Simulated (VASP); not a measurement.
# Mn3Al (Fm-3m) in VASP: a series of runs, part 2 of 3

VASP 6.6.1. Earlier steps stand in the parts before.

**3. Single point, PBEsol, collinear spin, ferromagnetic start (11.21 Å³/atom)**

This run uses another cell than the first one, of 11.21 Å³/atom.

INCAR reads:

```
PREC = Accurate
ENCUT = 520
EDIFF = 1E-6
ISMEAR = -1
SIGMA = 0.05
LREAL = F
LASPH = T
NELM = 150
ALGO = Normal
ISIF = 2
LWAVE = F
LCHARG = F
ISPIN = 2
MAGMOM = 4 4 4 0
LORBIT = 11
LMAXMIX = 4
GGA = PS
NBANDS = 33
```

KPOINTS reads:

```
Automatic mesh
0
Gamma
  8 8 8
```

POSCAR reads:

```
Mn3Al
1.0
    0.0000000000      2.8194012649      2.8194012649
    2.8194012649      0.0000000000      2.8194012649
    2.8194012649      2.8194012649      0.0000000000
Mn Al
3 1
Direct
    0.0000000000      0.0000000000      0.0000000000
    0.2500000000      0.2500000000      0.2500000000
    0.7500000000      0.7500000000      0.7500000000
    0.5000000000      0.5000000000      0.5000000000
```

Potentials or basis: VASP PAW PBE potentials, release 64 (Mn_pv, Al).

The run is started by

```sh
cat potpaw_PBE.64/Mn_pv/POTCAR potpaw_PBE.64/Al/POTCAR > POTCAR
mpirun -np 1 vasp_std > vasp.out
```

OUTCAR:

```text
PREC = Accurate
   ENCUT = 520
   EDIFF = 1E-6
   ISMEAR = -1
   LREAL = F
   LASPH = T
   NELM = 150
   ISIF = 2
   ISPIN = 2
   LORBIT = 11
   GGA = PS

 ion  position               nearest neighbor table
   1  0.000  0.000  0.000-   3 2.44   3 2.44   3 2.44   2 2.44   3 2.44   2 2.44   2 2.44   2 2.44
                             4 2.82   4 2.82   4 2.82   4 2.82   4 2.82   4 2.82
   2  0.250  0.250  0.250-   1 2.44   1 2.44   1 2.44   1 2.44   4 2.44   4 2.44   4 2.44   4 2.44
                             3 2.82   3 2.82   3 2.82   3 2.82   3 2.82   3 2.82
   3  0.750  0.750  0.750-   4 2.44   4 2.44   4 2.44   1 2.44   4 2.44   1 2.44   1 2.44   1 2.44
                             2 2.82   2 2.82   2 2.82   2 2.82   2 2.82   2 2.82
   4  0.500  0.500  0.500-   2 2.44   2 2.44   2 2.44   2 2.44   3 2.44   3 2.44   3 2.44   3 2.44
                             1 2.82   1 2.82   1 2.82   1 2.82   1 2.82   1 2.82

  LATTYP: Found a face centered cubic cell.
 ALAT       =     5.6388025298

  Lattice vectors:

 A1 = (   0.0000000000,   2.8194012649,   2.8194012649)
 A2 = (   2.8194012649,   0.0000000000,   2.8194012649)
 A3 = (   2.8194012649,   2.8194012649,   0.0000000000)

Analysis of symmetry for initial positions (statically):
=====================================================================
 Subroutine PRICEL returns:
 Original cell was already a primitive cell.

 Routine SETGRP: Setting up the symmetry group for a
 face centered cubic supercell.

 Subroutine GETGRP returns: Found 48 space group operations
 (whereof 48 operations were pure point group operations)
 out of a pool of 48 trial point group operations.

The static configuration has the point symmetry O_h .

Analysis of symmetry for dynamics (positions and initial velocities):
=====================================================================
 Subroutine PRICEL returns:
 Original cell was already a primitive cell.

 Routine SETGRP: Setting up the symmetry group for a
 face centered cubic supercell.

 Subroutine GETGRP returns: Found 48 space group operations
 (whereof 48 operations were pure point group operations)
 out of a pool of 48 trial point group operations.

The dynamic configuration has the point symmetry O_h .

Analysis of structural, dynamic, and magnetic symmetry:
=====================================================================
 Subroutine PRICEL returns:
 Original cell was already a primitive cell.

 Routine SETGRP: Setting up the symmetry group for a
 face centered cubic supercell.

 Subroutine GETGRP returns: Found 48 space group operations
 (whereof 48 operations were pure point group operations)
 out of a pool of 48 trial point group operations.

The overall configuration has the point symmetry O_h .

 Subroutine INISYM returns: Found 48 space group operations
 (whereof 48 operations are pure point group operations),
 and found     1 'primitive' translations

----------------------------------------------------------------------------------------

                                     Primitive cell

  volume of cell :      44.8230

  direct lattice vectors                    reciprocal lattice vectors
     0.000000000  2.819401265  2.819401265    -0.177342617  0.177342617  0.177342617
     2.819401265  0.000000000  2.819401265     0.177342617 -0.177342617  0.177342617
     2.819401265  2.819401265  0.000000000     0.177342617  0.177342617 -0.177342617

  length of vectors
     3.987235507  3.987235507  3.987235507     0.307166424  0.307166424  0.307166424

[... 88 lines left out ...]
   IBRION =     -1    ionic relax: 0-MD 1-quasi-New 2-CG
   NFREE  =      0    steps in history (QN), initial steepest desc. (CG)
   ISIF   =      2    stress and relaxation
   ISYM   =      2    0-nonsym 1-usesym 2-fastsym
   POTIM  = 0.5000    time-step for ionic-motion
   TEBEG  =    0.0;   TEEND  =   0.0 temperature during run
   PSTRESS=    0.0 pullay stress
   NELECT =      42.0000    total number of electrons
   NUPDOWN=      -1.0000    fix difference up-down
   EMIN   =  10.00;   EMAX   =-10.00  energy-range for DOS
   EFERMI =   0.00;   METHOD = LEGACY
   ISMEAR =    -1;   SIGMA  =   0.05  broadening in eV -4-tet -1-fermi 0-gaus
   EFERMI_NEDOS =   21; number of points for ismear=-14 and -15
   IALGO  =     38    algorithm
   IMIX   =      4    mixing-type and parameters
     AMIX     =   0.40;   BMIX     =  1.00
     AMIX_MAG =   1.60;   BMIX_MAG =  1.00
  volume/ion in A,a.u.               =      11.21        75.62
  Fermi-wavevector in a.u.,A,eV,Ry     =   1.601982  3.027308 34.917273  2.566347
  Thomas-Fermi vector in A             =   2.698875
   LORBIT       =     11    0 simple, 1 ext, 2 COOP (PROOUT), +10 PAW based schemes
   GGA     = PS    functional components
   LHFCALC =     F    Hartree Fock is set to
   AEXX    =    0.0000 exact exchange contribution
   IVDW    =     0    specifies the selected vdW correction
   LEPSILON=     F    determine dielectric tensor
   LRPA    =     F    only Hartree local field effects (RPA)
 spin polarized calculation
  energy-cutoff  :      520.00
  volume of cell :       44.82
 maximum number of plane-waves:      1243
 NGX is ok and might be reduce to    30
   NGX = 15   NGY = 15   NGZ = 15

 number of electron      42.0000000 magnetization      12.0000000

 number of electron      41.9999965 magnetization       2.0118092

 Free energy of the ion-electron system (eV)
  ---------------------------------------------------
  ext. energy  EPLUGINS =         0.00000000
  ---------------------------------------------------
  free energy    TOTEN  =       -33.50548523 eV

  energy without entropy =      -33.45948640  energy(sigma->0) =      -33.48248582

 E-fermi :  10.2539     XC(G=0): -13.3722

 val. band max:       10.2518979035   @ k =  -0.2500   0.3750   0.1250
 cond. band min:      10.2570141825   @ k =   0.5000   0.5000   0.0000
 fundamental gap:      0.0051162790
 Fermi energy:        10.2538826884

 spin component 1

 k-point     1 :       0.0000    0.0000    0.0000
  band No.  band energies     occupation
      1     -38.2276      1.00000
      2     -38.2276      1.00000
      3     -38.2276      1.00000
      4     -37.7600      1.00000
      5     -37.7600      1.00000
      6     -37.7600      1.00000
[... 853 lines left out ...]
     32      21.1030      0.00000
     33      21.6425      0.00000

 [... further k-points ...]

 spin component 2

 k-point     1 :       0.0000    0.0000    0.0000
  band No.  band energies     occupation
      1     -37.5372      1.00000
      2     -37.5372      1.00000
      3     -37.5372      1.00000
      4     -37.0253      1.00000
      5     -37.0253      1.00000
      6     -37.0253      1.00000
[... 853 lines left out ...]
     32      21.3320      0.00000
     33      21.8381      0.00000

 [... further k-points ...]

------------------------ aborting loop because EDIFF is reached ----------------------------------------

  FORCE on cell =-STRESS in cart. coord.  units (eV):
  Direction    XX          YY          ZZ          XY          YZ          ZX
  --------------------------------------------------------------------------------------
  -------------------------------------------------------------------------------------
  Total       -0.5008140     -0.5008140     -0.5008140      0.0000000      0.0000000      0.0000000
  in kB      -17.9013727    -17.9013727    -17.9013727      0.0000000      0.0000000      0.0000000
  external PRESSURE =     -17.9013727 kB  Pullay stress =       0.0000000 kB

 VOLUME and BASIS-vectors are now :
 -----------------------------------------------------------------------------
  energy-cutoff  :      520.00
  volume of cell :       44.82
      direct lattice vectors                 reciprocal lattice vectors
     0.000000000  2.819401265  2.819401265    -0.177342617  0.177342617  0.177342617
     2.819401265  0.000000000  2.819401265     0.177342617 -0.177342617  0.177342617
     2.819401265  2.819401265  0.000000000     0.177342617  0.177342617 -0.177342617

 POSITION                                       TOTAL-FORCE (eV/Angst)
 -----------------------------------------------------------------------------------
      0.00000      0.00000      0.00000        -0.000000     -0.000000     -0.000000
      1.40970      1.40970      1.40970         0.000000      0.000000      0.000000
      4.22910      4.22910      4.22910        -0.000000     -0.000000     -0.000000
      2.81940      2.81940      2.81940        -0.000000     -0.000000     -0.000000
 -----------------------------------------------------------------------------------
    total drift:                                0.000000     -0.000000      0.000000

  FREE ENERGIE OF THE ION-ELECTRON SYSTEM (eV)
  ---------------------------------------------------
  free  energy   TOTEN  =       -33.5054852328 eV

  energy  without entropy=      -33.4594863977  energy(sigma->0) =      -33.48248582

 total charge

# of ion       s       p       d       tot
------------------------------------------
    1        0.413   6.407   5.090  11.911
    2        0.377   6.383   5.220  11.980
    3        0.377   6.383   5.220  11.980
    4        0.424   0.472   0.000   0.895
--------------------------------------------------
tot          1.590  19.646  15.530  36.766

 magnetization (x)

# of ion       s       p       d       tot
------------------------------------------
    1       -0.005  -0.003   0.619   0.611
    2        0.001  -0.001   0.697   0.697
    3        0.001  -0.001   0.697   0.697
    4       -0.001  -0.012   0.000  -0.013
--------------------------------------------------
tot         -0.003  -0.018   2.013   1.992
```

OSZICAR:

```text
N       E                     dE             d eps       ncg     rms          rms(c)
DAV:   1     0.469945291057E+03    0.46995E+03   -0.23513E+04  4012   0.167E+03
DAV:   2    -0.103389227316E+02   -0.48028E+03   -0.45818E+03  3845   0.472E+02
DAV:   3    -0.350547023092E+02   -0.24716E+02   -0.24013E+02  4192   0.123E+02
[... 13 lines left out ...]
DAV:  17    -0.335054724639E+02   -0.17990E-04   -0.12047E-04  4274   0.925E-02    0.383E-02
DAV:  18    -0.335054781151E+02   -0.56513E-05   -0.30490E-05  4075   0.527E-02    0.208E-02
DAV:  19    -0.335054817972E+02   -0.36820E-05   -0.17605E-05  3788   0.408E-02    0.114E-02
DAV:  20    -0.335054845812E+02   -0.27841E-05   -0.22502E-05  3778   0.425E-02    0.566E-03
DAV:  21    -0.335054852328E+02   -0.65154E-06   -0.34863E-06  2961   0.132E-02
   1 F= -.33505485E+02 E0= -.33482486E+02  d E =-.459988E-01  mag=     2.0126
```

stdout:

```text
POSCAR found type information on POSCAR MnAl
 POSCAR found :  2 types and       4 ions
 scaLAPACK will be used
 -----------------------------------------------------------------------------
|                                                                             |
|                                                                             |
|     You enforced a specific xc type in the INCAR file but a different       |
|     I HOPE YOU KNOW WHAT YOU ARE DOING!                                     |
|                                                                             |
 -----------------------------------------------------------------------------

 LDA part: xc-table for (Slater+PW92), standard interpolation
 POSCAR, INCAR and KPOINTS ok, starting setup
 FFT: planning ... GRIDC
 FFT: planning ... GRID_SOFT
 FFT: planning ... GRID
 WAVECAR not read
 entering main loop
```

Run time: 3.3 min. Hardware: 1 thread of AMD EPYC 7R13, shared host; peak memory 0.19 GiB.

What came out:

```yaml
Free_energy: -33.5055 eV
Pressure: -1.8 GPa
Band_gap_on_the_k_mesh: zero (filled and empty bands overlap)
Net_moment: 2.01 μB per cell
Site_moments: Mn +0.61, +0.70 (each value once); Al -0.01 μB
Valence_electrons_inside_the_program's_atomic_spheres: Mn 11.91, 11.98 (each value once); Al 0.90
```

Levels at points of the mesh, in eV from the Fermi level:
Spin up:
| k point | band 20 | band 21 | band 22 | band 23 | band 24 | band 25 |
| --- | --- | --- | --- | --- | --- | --- |
| (0.00, 0.00, 0.00) | 0.14 | 0.14 | 0.17 | 0.17 | 0.85 | 0.85 |
| (0.50, 0.00, 0.00) | -1.06 | -0.96 | 0.12 | 0.12 | 0.54 | 0.54 |
| (0.50, 0.50, 0.00) | -0.49 | -0.49 | 0.00 | 0.11 | 0.26 | 0.73 |
Spin down:
```
           k point  band 17  band 18  band 19  band 20  band 21  band 22  band 23  band 24
(0.00, 0.00, 0.00)    -1.87    -1.87     0.85     0.85     0.85     1.06     1.06     1.39
(0.50, 0.00, 0.00)    -1.47    -1.47    -0.45    -0.45    -0.38     0.95     0.95     1.11
(0.50, 0.50, 0.00)    -1.16    -1.16    -0.61    -0.07    -0.07     0.70     0.79     1.08
```

Caveat: the PAW data sets were made with another functional, which shifts forces and pressure a little.

[end of part 2 of 3]
